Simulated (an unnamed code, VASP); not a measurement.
# Te2Mo in two plane-wave programs, part 2 of 2

Aim: how closely do two programs agree when they are given the same cell, functional and k mesh?  The cell comes out of the VASP series on this material, whose earlier steps may have relaxed, scaled or displaced it; both programs get it as it stands.

VASP 6.6.1 and the unnamed code.

So far: The starting structure; VASP: relaxation of cell and atoms, PBEsol.

### 3. The unnamed code: relaxation of cell and atoms, PBEsol

Level of this step: the unnamed code beside VASP: Kohn-Sham DFT, plane waves, PBEsol (unnamed code).

The unnamed code runs on its default PAW (the set named soft_2) files.

The same cell, functional, mesh and smearing now go to the unnamed code, which takes its cutoff from its data sets.

File input.yaml:

```yaml
crystal:
  lattice:
    - [3.4946495174, 0.0, 0.0]
    - [-1.7473247587, 3.0264552594, 0.0]
    - [0.0, 0.0, 13.995505959]
  atoms:
    - { symbol: Te, position: [0.6666666667, 0.3333333333, 0.3791324359] }
    - { symbol: Te, position: [0.3333333333, 0.6666666667, 0.8791324359] }
    - { symbol: Te, position: [0.6666666667, 0.3333333333, 0.1208675641] }
    - { symbol: Te, position: [0.3333333333, 0.6666666667, 0.6208675641] }
    - { symbol: Mo, position: [0.6666666667, 0.3333333333, 0.75] }
    - { symbol: Mo, position: [0.3333333333, 0.6666666667, 0.25] }
hamiltonian:
  xc: pbesol
  pseudopotentials: { kind: paw }
kpoints:
  mp_grid: { grid: [8, 8, 2] }
scf:
  occupations: { method: gaussian, width: 0.03 }
relax:
  f_tol: 0.01
  max_steps: 60
  cell: { stress_tol: 0.05 }
output:
  forces: true
  stress: true
```

The run is started by

```
$ dft run input.yaml --threads 4 --pin off --max-ram 9216MiB --backend cpu --events-out ev --progress --plain --runs-dir out
```

Numbers of over 12 decimals in the logs are rounded to 6 here.

The log of the run:

```text
Engine: dft, aarch64-unknown-linux-gnu
Pseudopotentials: kind: paw
Pseudopotential: Te, paw, valence charge 16, recommended cutoff 420 eV (normal), Te.paw
Pseudopotential: Mo, paw, valence charge 14, recommended cutoff 420 eV (normal), Mo.paw
Functional definition: PBEsol
  exchange = pbesol_x
  correlation = pbesol_c
Crystal: 6 atoms, lattice volume = 148.022 Å³
Basis set: ecut = 420 eV, 2849 PW (Γ), exchange–correlation on 48×48×192 points (8 copies of the dense FFT grid, shifted against one another)
Bands: 56, of which v1, the nominal top of the filled ones, is band 46 counted from 1 (45 counted from 0)
Symmetry: 24 space group operations
Space group: P63/mmc (ITA 194), of the structure as read, at distance tolerance 5.3e-5 Å
k-points: 20 of 128
Non-local potential: Te, projectors of the file, l = 0: 2, l = 1: 2, l = 2: 2, l = 3: 2
Non-local potential: Mo, projectors of the file, l = 0: 3, l = 1: 2, l = 2: 2, l = 3: 1
PAW form: soft (Blöchl's): semilocal exchange-correlation on the pseudo side does not see the compensation charge
PAW frozen core: Te, regenerated for the run's functional, and the local potential with it (the file was generated under x = pbe(κ = 0.804, μ = 0.219515), c = pbe(β = 0.066725))
PAW frozen core: Mo, regenerated for the run's functional, and the local potential with it (the file was generated under x = pbe(κ = 0.804, μ = 0.219515), c = pbe(β = 0.066725))
PAW one-centre angular grid: Te, 590 points (default); XC on 64 Gauss nodes
PAW one-centre angular grid: Mo, 590 points (default); XC on 64 Gauss nodes
Initial density: superposition of atomic densities (neutral atoms: chi_scale 0, normalization atom), corrected by the library's trained network
Initial wavefunctions: pseudopotential atomic-orbital guess
Functional: x = pbesol(κ = 0.804, μ = 0.123457), c = pbesol(β = 0.046)
SCF iter   1: F=—  HF=-37402.713822 eV  |F-HF|=—  |Δ(HF+E_count)|=         —  Δρ=5.56e-3  dr2=3.68e-2  ethr=1.77e-3  ⟨swp⟩=7.8  Hψ=4392  notcnv=0  defer=1
preconditioner: auto → Resta (q_TF=auto, 2.520 Å⁻¹)  ε∞=6.9  [insulator: Δε(μ)=0.809 eV  Ē_g=7.552 eV  σ=0.030 eV  W_gap=1.00  n_scr=52 (ndim 8)  ℏωp=18.3 eV  f_vac=0.020  D(μ)=0.00/eV (n_scr^D=0)  ε∞_Penn≈6.9]
SCF iter   2: F=—  HF=-37402.714541 eV  |F-HF|=—  |Δ(HF+E_count)|=   7.19e-4  Δρ=2.90e-3  dr2=1.15e-2  ethr=4.00e-5  ⟨swp⟩=2.4  Hψ=1817  notcnv=0  defer=55
SCF iter   3: F=—  HF=-37402.714970 eV  |F-HF|=—  |Δ(HF+E_count)|=   4.29e-4  Δρ=1.73e-3  dr2=2.04e-3  ethr=1.25e-5  ⟨swp⟩=2.0  Hψ=1280  notcnv=0  defer=55
SCF iter   4: F=—  HF=-37402.715743 eV  |F-HF|=—  |Δ(HF+E_count)|=   7.72e-4  Δρ=7.68e-4  dr2=4.15e-4  ethr=2.22e-6  ⟨swp⟩=1.6  Hψ=1116  notcnv=0  defer=55
SCF iter   5: F=—  HF=-37402.715944 eV  |F-HF|=—  |Δ(HF+E_count)|=   2.01e-4  Δρ=1.70e-4  dr2=4.26e-5  ethr=4.51e-7  ⟨swp⟩=2.3  Hψ=1574  notcnv=0  defer=55
SCF iter   6: F=—  HF=-37402.715986 eV  |F-HF|=—  |Δ(HF+E_count)|=   4.22e-5  Δρ=2.76e-5  dr2=1.17e-6  ethr=4.63e-8  ⟨swp⟩=2.0  Hψ=1395  notcnv=0  defer=55
SCF iter   7: F=—  HF=-37402.715987 eV  |F-HF|=—  |Δ(HF+E_count)|=   6.49e-7  Δρ=8.13e-6  dr2=1.64e-7  ethr=1.27e-9  ⟨swp⟩=2.1  Hψ=1487  notcnv=0  defer=55
SCF iter   8: F=-37402.715987 eV  HF=-37402.715987 eV  |F-HF|=1.96e-10  |Δ(HF+E_count)|=   3.16e-8  Δρ=1.21e-6  dr2=2.44e-9  ethr=1.09e-10  ⟨swp⟩=4.2  Hψ=3399  notcnv=0
SCF 1 converged in 8 iterations: F = -37402.715987 eV  dr2 = 2.44e-9
  greatest PAW one-centre occupation: 0.999 electrons in one spin orbital (limit 2), on the Mo atom at site 5 (counted from 0), in its partial waves of l = 0
relax step   1: F+E_penalty+E_count = -37402.71598669 eV  Δ(F+E_penalty+E_count) = +0.000e0 eV  max|allowed force component| = 3.354e-2 eV/Å  Δτ_max = 0.0000 Å  P = -0.138 GPa  Ω = 148.022 Å³  (8 SCF iters, dr2 threshold 1.00e-7 eV, accepted)
[...]
relax step   2: F+E_penalty+E_count = -37402.71457932 eV  Δ(F+E_penalty+E_count) = +1.407e-3 eV  max|allowed force component| = 1.016e-1 eV/Å  Δτ_max = 0.0127 Å  P = +0.350 GPa  Ω = 148.404 Å³  energy of the carried Pulay correction = -7.343e-5 eV  (6 SCF iters, dr2 threshold 1.07e-7 eV, rejected (line search))
[...]
relax step   3: F+E_penalty+E_count = -37402.71614712 eV  Δ(F+E_penalty+E_count) = -1.604e-4 eV  max|allowed force component| = 8.554e-5 eV/Å  Δτ_max = 0.0037 Å  P = +0.007 GPa  Ω = 148.107 Å³  energy of the carried Pulay correction = -1.636e-5 eV  (8 SCF iters, accepted)
[...]
relax step   4: F+E_penalty+E_count = -37402.71617852 eV  Δ(F+E_penalty+E_count) = -3.140e-5 eV  max|allowed force component| = 8.383e-5 eV/Å  Δτ_max = 0.0000 Å  P = +0.007 GPa  Ω = 148.107 Å³  stress off target by 7.31e-3 GPa  SCF on the basis re-selected at this cell (its energy is not comparable with the rows above)  (5 SCF iters)
basis re-selected at this cell: Δ(F+E_penalty+E_count) = -3.140e-5 eV, ΔP = -0.000 GPa vs the last step (what re-selecting the basis moved, of the pressure what is left beyond the Pulay correction that the steps carried, after the strain that the cell walked since its last selection, with what the two solves' SCF thresholds leave and, on support functions, any second-order correction that the steps lacked; it is no m [...]
SCF converged after 5 iterations
Free energy (F): -37402.716179 eV
Harris-Foulkes:  -37402.716179 eV  (|F-HF|=7.28e-12)
Internal energy: -37402.716179 eV  (E = F + TS)
E sigma→0 (E₀):  -37402.716179 eV
Fermi energy:    12.888365 eV
--- Per-component energies (eV) ---
  E_band       = -1136.793098
  E_kinetic    = 1611.970301
  E_local      = -7381.932306  (includes V_loc(G=0)·N_el)
  E_nonlocal   = -939.183129
  E_hartree    = 4131.933784
  E_xc         = -861.024670
  E_vxc        = -877.310042  (∫ρ·V_xc dr)
  E_paw        = -24628.686881  (= ΣΔE_a)
  E_vpaw       = -1814.204840  (= ΣTr[D̂ρ^β])
  E_aug_tail   = -0.000629  (compensation charges beyond the density's cutoff)
  E_ewald      = -9337.710508
  E_core_change = 1.917859  (= ΣΔE_core)
  E_smearing   = -0.000000  (= −TS)
  E_closure    = -0.000000  (closes the sum)
  Σ components = -37402.716179   (vs F -37402.716179, Δ=0.00e0)
--- Forces (eV/Å), atoms counted from 1 ---
  atom   1  Te     0.00000000    -0.00000000     0.00008383
  atom   2  Te     0.00000000     0.00000000     0.00008383
  atom   3  Te     0.00000000    -0.00000000    -0.00008383
  atom   4  Te     0.00000000     0.00000000    -0.00008383
  atom   5  Mo     0.00000000    -0.00000000     0.00000000
  atom   6  Mo     0.00000000     0.00000000     0.00000000
  max |Σ_I F_I| component: 9.25e-18 eV/Å
--- Stress (GPa, compression-positive) ---
        0.007313       0.000000       0.000000
        0.000000       0.007313       0.000000
        0.000000       0.000000       0.007266
  P = ⅓ Tr σ = 0.0073 GPa (0.073 kbar)
--- Relaxed structure (3 steps of the walk, 2 accepted, 1 SCFs on fresh bases) ---
  F+E_penalty+E_count = -37402.71617852 eV   max|allowed force component| = 8.383e-5 eV/Å   (the final SCF, on the basis selected at the relaxed cell)
  cell:  # Å, volume = 148.1071 Å³
    - [3.494096, 0.0, 0.0]
    - [-1.747048, 3.025976, 0.0]
    - [0.0, 0.0, 14.007976]
  atoms:
    - { symbol: Te, position: [0.666667, 0.333333, 0.378871] }
    - { symbol: Te, position: [0.333333, 0.666667, 0.878871] }
    - { symbol: Te, position: [0.666667, 0.333333, 0.121129] }
    - { symbol: Te, position: [0.333333, 0.666667, 0.621129] }
    - { symbol: Mo, position: [0.666667, 0.333333, 0.75] }
    - { symbol: Mo, position: [0.333333, 0.666667, 0.25] }
```

The job ended after 8.1 s (4 threads of Arm Neoverse V1, shared host; peak memory 0.58 GiB; 30 s of CPU time).

### 4. Differences

Known differences besides the PAW data sets themselves: both relaxations stop at a tolerance, which leaves soft axes loose, and VASP keeps its plane-wave basis; the data sets hold 92 valence electrons in the unnamed code (default PAW (the set named soft_2) files) and 52 in VASP; the cutoff is 420 eV in the unnamed code and 450 eV in VASP; the unnamed code makes its cores anew for this functional, VASP keeps those of its PBE data sets; VASP leaves aspherical gradient terms in its spheres out (LASPH is not set), the unnamed code keeps them; the unnamed code adds a Pulay correction to the stress that steers its cell, VASP none. Total energies have different zeros and are not compared.

Both answers:

```csv
quantity,unnamed code,VASP,difference
volume (Å³),148.11,147.99,+0.08 %
"edge a after relaxation, in the typed setting (Å)",3.494,3.494,-0.01 %
"edge c after relaxation, in the typed setting (Å)",14.008,13.995,+0.09 %
```

The walks stopped with 0.01 GPa left in the unnamed code and 0.00 GPa in VASP; each walk ends within a tolerance, so the volume difference is uncertain by about these residues over the bulk modulus, most in soft cells.

### 5. What came out

```json
{
 "difference in edge c after relaxation, in the typed setting (relaxation of cell and atoms, PBEsol)": "0.094 %"
}
```

The difference in edge c after relaxation, in the typed setting is 0.094 % (relaxation of cell and atoms, PBEsol), within the 1.2 % picked in this series as the mark of a large difference, as far as the stopping tolerances let one tell. How closely two codes agree says nothing of how well the functional describes the real material.

[Lines on the potential files, build, host, timing and source positions are cut from VASP's logs without a mark.]

[Logs are printed without paths, hosts, clocks, repeated set-up lines and the standing remarks that a program may print on its own settings, such as how far it seeks lower states.]

[Hosts, paths, dates, database ids (printed as entryN), source tags and the programs' standing remarks are cut or masked in the printed files.]
